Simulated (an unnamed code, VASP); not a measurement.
# TlCl in two plane-wave programs, part 2 of 2

One calculation is typed for both programs; each brings its own data sets. How far apart do they land? The cell is taken from a series of runs on this material, whose earlier steps may have relaxed, scaled, displaced or heated it; both programs get it as it stands.

VASP 6.6.1 and the unnamed code.

So far: Starting point; VASP: relaxation of cell and atoms, PBE, spin-orbit coupling.

### 3. The unnamed code: relaxation of cell and atoms, PBE, spin-orbit coupling

Level of this step: the unnamed code beside VASP: Kohn-Sham DFT, plane waves, PBE, spin-orbit coupling (unnamed code).

The unnamed code runs on its PAW fully relativistic soft_1 files.

The same cell, functional and mesh now go to the unnamed code, which takes its cutoff from its data sets.

The input, input.yaml:

```yaml
crystal:
  lattice:
    - [3.8974446417, 0.0, 0.0]
    - [0.0, 3.8974446417, 0.0]
    - [0.0, 0.0, 3.8974446417]
  atoms:
    - { symbol: Tl, position: [0.0, 0.0, 0.0] }
    - { symbol: Cl, position: [0.5, 0.5, 0.5] }
kpoints:
  mp_grid: { grid: [6, 6, 6] }
hamiltonian:
  xc: pbe
  pseudopotentials: { kind: paw_fr, paw: { folder: soft_1 } }
scf:
  occupations: { method: fixed }
output:
  forces: true
  stress: true
  eigenvalues: true
magnetization:
  noncollinear: true
  spin_orbit: true
relax:
  adjacent_minimum: "off"
  f_tol: 0.001
  max_steps: 60
  cell: { stress_tol: 0.01 }
```

Command:

```bash
> dft run input.yaml --threads 4 --pin off --max-ram 8192MiB --backend cpu --events-out ev --progress --plain --runs-dir out
```

Numbers of over 12 decimals in the logs are rounded to 6 here.

Output:

```text
Engine: dft, x86_64-unknown-linux-gnu
Pseudopotentials: kind: paw_fr
Pseudopotential: Tl, paw, valence charge 13, recommended cutoff 420 eV (normal), soft_1/Tl.paw
Pseudopotential: Cl, paw, valence charge 7, recommended cutoff 420 eV (normal), soft_1/Cl.paw
Functional definition: PBE
  parameter kappa = 0.804
  parameter beta = 0.066725
  exchange = pbe_x(kappa = kappa, mu = beta*pi^2/3)
  correlation = pbe_c(beta = beta)
non-collinear run that drives no moment, with spin-orbit: no starting moment large enough to seed its density (crystal.atoms[].spin), no starting occupations that ask for one, no magnetisation constraint and no magnetic field, so the semilocal B_xc is pinned to zero
Crystal: 2 atoms, lattice volume = 59.202 Å³
Basis set: ecut = 420 eV, 1189 PW (Γ), exchange–correlation on 54×54×54 points (8 copies of the dense FFT grid, shifted against one another)
Bands: 28, of which v1, the nominal top of the filled ones, is band 20 counted from 1 (19 counted from 0)
Symmetry: 48 space group operations + 48 with time reversal
Magnetic group: BNS 221.93 (UNI 1595), of the structure as read, at distance tolerance 3.9e-5 Å
k-points: 20 of 216
Projection manifold: j_resolved (fully-relativistic pseudo-atomic orbitals)
Non-local potential: Tl, projectors of the file, resolved by j, l = 0: 2, l = 1: 4, l = 2: 4, l = 3: 2
Non-local potential: Cl, projectors of the file, resolved by j, l = 0: 2, l = 1: 4, l = 2: 2
PAW form: soft (Blöchl's): semilocal exchange-correlation on the pseudo side does not see the compensation charge
PAW one-centre angular grid: Tl, 590 points (default); XC on 96 Gauss nodes
PAW one-centre angular grid: Cl, 110 points (default); XC on 64 Gauss nodes
Initial density: superposition of atomic densities (chi_scale 0.1, normalization cell, long waves kept (reshape's long-wave potential 0.00 eV rms))
Initial wavefunctions: pseudopotential atomic-orbital guess
Functional: x = pbe(κ = 0.804, μ = 0.219515), c = pbe(β = 0.066725)
SCF iter   1: F=—  HF=-12564.133703 eV  |F-HF|=—  |Δ(HF+E_count)|=         —  Δρ=4.19e-2  dr2=1.87e0  dr2_m=0.00e0 (ungated)  ethr=3.10e-3  |M|=0.00e0 ∫|m|=0.00e0 μB  |m|>n=0.0e0 m-floor=0.0e0 τ_xc=0.0e0  β_m=0.30  ⟨swp⟩=4.7  Hψ=1192  notcnv=0  defer=76
preconditioner: auto → none  [insulator: Δε(μ)=0.862 eV  Ē_g=13.861 eV  n_scr=6 (ndim 8)  ℏωp=21.6 eV  f_vac=0.000  ε∞_Penn≈3.4]
SCF iter   2: F=—  HF=-12563.531565 eV  |F-HF|=—  |Δ(HF+E_count)|=   6.02e-1  Δρ=1.18e-2  dr2=1.13e-1  dr2_m=0.00e0 (ungated)  ethr=3.10e-3  |M|=0.00e0 ∫|m|=0.00e0 μB  |m|>n=0.0e0 m-floor=0.0e0 τ_xc=0.0e0  β_m=0.33  ⟨swp⟩=3.0  Hψ=640  notcnv=0  defer=76
SCF iter   3: F=—  HF=-12563.498264 eV  |F-HF|=—  |Δ(HF+E_count)|=   3.33e-2  Δρ=5.17e-3  dr2=1.50e-2  dr2_m=0.00e0 (ungated)  ethr=5.67e-4  |M|=0.00e0 ∫|m|=0.00e0 μB  |m|>n=0.0e0 m-floor=0.0e0 τ_xc=0.0e0  β_m=0.46  ⟨swp⟩=2.7  Hψ=616  notcnv=0  defer=78
SCF iter   4: F=—  HF=-12563.498100 eV  |F-HF|=—  |Δ(HF+E_count)|=   1.65e-4  Δρ=1.87e-3  dr2=1.21e-3  dr2_m=0.00e0 (ungated)  ethr=7.49e-5  |M|=0.00e0 ∫|m|=0.00e0 μB  |m|>n=0.0e0 m-floor=0.0e0 τ_xc=0.0e0  β_m=0.62  ⟨swp⟩=2.0  Hψ=462  notcnv=0  defer=78
SCF iter   5: F=—  HF=-12563.498691 eV  |F-HF|=—  |Δ(HF+E_count)|=   5.92e-4  Δρ=1.21e-4  dr2=4.84e-6  dr2_m=0.00e0 (ungated)  ethr=6.07e-6  |M|=0.00e0 ∫|m|=0.00e0 μB  |m|>n=0.0e0 m-floor=0.0e0 τ_xc=0.0e0  β_m=0.75  ⟨swp⟩=2.2  Hψ=435  notcnv=0  defer=78
SCF iter   6: F=—  HF=-12563.498697 eV  |F-HF|=—  |Δ(HF+E_count)|=   6.07e-6  Δρ=2.56e-5  dr2=2.64e-7  dr2_m=0.00e0 (ungated)  ethr=2.42e-8  |M|=0.00e0 ∫|m|=0.00e0 μB  |m|>n=0.0e0 m-floor=0.0e0 τ_xc=0.0e0  β_m=0.87  ⟨swp⟩=2.2  Hψ=436  notcnv=0  defer=76
SCF iter   7: F=-12563.498697 eV  HF=-12563.498697 eV  |F-HF|=2.01e-9  |Δ(HF+E_count)|=   1.29e-7  Δρ=2.41e-6  dr2=3.28e-9  dr2_m=0.00e0 (ungated)  ethr=5.00e-10  |M|=0.00e0 ∫|m|=0.00e0 μB  |m|>n=0.0e0 m-floor=0.0e0 τ_xc=0.0e0  ⟨swp⟩=14.4  Hψ=1897  notcnv=0
SCF 1 converged in 7 iterations: F = -12563.498697 eV  dr2 = 3.28e-9
  greatest PAW one-centre occupation: 0.965 electrons in one spin orbital (limit 2), on the Tl atom at site 0 (counted from 0), in its partial waves of l = 2
relax step   1: F+E_penalty+E_count = -12563.49869743 eV  Δ(F+E_penalty+E_count) = +0.000e0 eV  max|allowed force component| = 4.766e-30 eV/Å  Δτ_max = 0.0000 Å  P = -0.107 GPa  Ω = 59.202 Å³  (7 SCF iters, dr2 threshold 1.00e-7 eV, accepted)
[...]
relax step   2: F+E_penalty+E_count = -12563.49879941 eV  Δ(F+E_penalty+E_count) = -1.020e-4 eV  max|allowed force component| = 2.761e-30 eV/Å  Δτ_max = 0.0000 Å  P = -0.049 GPa  Ω = 59.050 Å³  energy of the carried Pulay correction = +2.735e-5 eV  (4 SCF iters, dr2 threshold 2.86e-8 eV, accepted)
[...]
relax step   3: F+E_penalty+E_count = -12563.49884301 eV  Δ(F+E_penalty+E_count) = -4.359e-5 eV  max|allowed force component| = 2.958e-30 eV/Å  Δτ_max = 0.0000 Å  P = +0.001 GPa  Ω = 58.919 Å³  energy of the carried Pulay correction = +5.087e-5 eV  (4 SCF iters, dr2 threshold 6.13e-9 eV, accepted)
[...]
relax step   4: F+E_penalty+E_count = -12563.49878677 eV  Δ(F+E_penalty+E_count) = +5.624e-5 eV  max|allowed force component| = 1.183e-30 eV/Å  Δτ_max = 0.0000 Å  P = -0.000 GPa  Ω = 58.919 Å³  stress off target by 3.70e-4 GPa  SCF on the basis re-selected at this cell (its energy is not comparable with the rows above)  (6 SCF iters)
basis re-selected at this cell: Δ(F+E_penalty+E_count) = +5.624e-5 eV, ΔP = -0.001 GPa vs the last step (what re-selecting the basis moved, of the pressure what is left beyond the Pulay correction that the steps carried, after the strain that the cell walked since its last selection, with what the two solves' SCF thresholds leave and, on support functions, any second-order correction that the steps lacked; it is no m [...]
SCF converged after 6 iterations
Magnetization: |M| = 0.0000 μB,  M = (+0.0000, +0.0000, +0.0000) μB
Absolute magnetization: 0.0000 μB (∫|m|)
  site 0: m = (+0.0000, +0.0000, +0.0000) μB, |m| = 0.0000 μB  (R = 1.39 Å)
  site 1: m = (+0.0000, +0.0000, +0.0000) μB, |m| = 0.0000 μB  (R = 1.39 Å)
Free energy (F): -12563.498787 eV
Harris-Foulkes:  -12563.498787 eV  (|F-HF|=3.64e-12)
Internal energy: -12563.498787 eV  (E = F + TS)
E sigma→0 (E₀):  -12563.498787 eV
Fermi energy:    4.693480 eV
--- Per-component energies (eV) ---
  E_band       = -46.237598
  E_kinetic    = 412.206927
  E_local      = -1150.865079  (includes V_loc(G=0)·N_el)
  E_nonlocal   = 352.733060
  E_hartree    = 410.212388
  E_xc         = -293.124339
  E_vxc        = -239.064100  (∫ρ·V_xc dr)
  E_paw        = -10880.156089  (= ΣΔE_a)
  E_vpaw       = -241.673264  (= ΣTr[D̂ρ^β])
  E_aug_tail   = 0.000067  (compensation charges beyond the density's cutoff)
  E_ewald      = -1414.505721
  E_smearing   = -0.000000  (= −TS)
  E_closure    = 0.000000  (closes the sum)
  Σ components = -12563.498787   (vs F -12563.498787, Δ=0.00e0)
--- Forces (eV/Å), atoms counted from 1 ---
  atom   1  Tl    -0.00000000     0.00000000     0.00000000
  atom   2  Cl     0.00000000     0.00000000     0.00000000
  max |Σ_I F_I| component: 7.89e-31 eV/Å
--- Stress (GPa, compression-positive) ---
       -0.000370      -0.000000       0.000000
       -0.000000      -0.000370       0.000000
        0.000000       0.000000      -0.000370
  P = ⅓ Tr σ = -0.0004 GPa (-0.004 kbar)
--- Band table (eV; the first three rows and the last of 20) ---
  k-point 0: bands = [... 16 lower, 3.4097, 3.4097, 3.4097, 3.4097, 10.8148, 10.8148, 12.6159, 12.6159, ... 4 higher]
  k-point 1: bands = [... 16 lower, 3.5004, 3.5004, 3.5717, 3.5717, 9.8103, 9.8103, 11.6092, 11.6092, ... 4 higher]
  k-point 2: bands = [... 16 lower, 3.6908, 3.6908, 4.1256, 4.1256, 7.8440, 7.8440, 10.9007, 10.9007, ... 4 higher]
  k-point 19: bands = [... 16 lower, 2.9051, 2.9051, 2.9051, 2.9051, 6.4734, 6.4734, 7.7487, 7.7487, ... 4 higher]
--- Relaxed structure (3 steps of the walk, 3 accepted, 1 SCFs on fresh bases) ---
  F+E_penalty+E_count = -12563.49878677 eV   max|allowed force component| = 1.183e-30 eV/Å   (the final SCF, on the basis selected at the relaxed cell)
  cell:  # Å, volume = 58.9190 Å³
    - [3.891213, 0, 0]
    - [0, 3.891213, 0.0]
    - [0, 0.0, 3.891213]
  atoms:
    - { symbol: Tl, position: [0, 0, 0] }
    - { symbol: Cl, position: [0.500000, 0.500000, 0.500000] }
```

Wall time 25 s (4 threads of Intel Xeon at 2.50GHz (Skylake/Cascade Lake), shared host); peak memory 0.52 GiB.

### 4. Side by side

Known differences besides the potentials themselves: spin-orbit coupling enters by fully relativistic files in the unnamed code and inside the spheres in VASP; fixed occupations in the unnamed code, narrow Gaussian smearing in VASP; the cutoff is 420 eV in the unnamed code and 600 eV in VASP; the unnamed code adds a Pulay correction to the stress that steers its cell, VASP none. Total energies have different zeros and are not compared.

Compared:

```csv
quantity,unnamed code,VASP,difference
volume (Å³),58.92,58.96,-0.07 %
"edge a after relaxation, in the typed setting (Å)",3.891,3.892,-0.02 %
```

### 5. Results

```yaml
difference_in_volume_relaxation_of_cell_and_atoms_pbe_spin_orbit_coupling: -0.071 %
```

The difference in volume is -0.071 % (relaxation of cell and atoms, PBE, spin-orbit coupling), within the 1.2 % picked in this series as the mark of a large difference, as far as the stopping tolerances let one tell. Such differences can come from data sets, numerical settings and the points named under the comparisons, not from the functional's error against experiment.

[Lines on the potential files, build, host, timing and source positions are cut from VASP's logs without a mark.]

[Logs are printed without paths, hosts, clocks, repeated set-up lines and the standing remarks that a program may print on its own settings, such as how far it seeks lower states.]

[Hosts, paths, dates, database ids (printed as entryN), source tags and the programs' standing remarks are cut or masked in the printed files.]

[VASP runs that did not converge can be left out without a line of their own.]
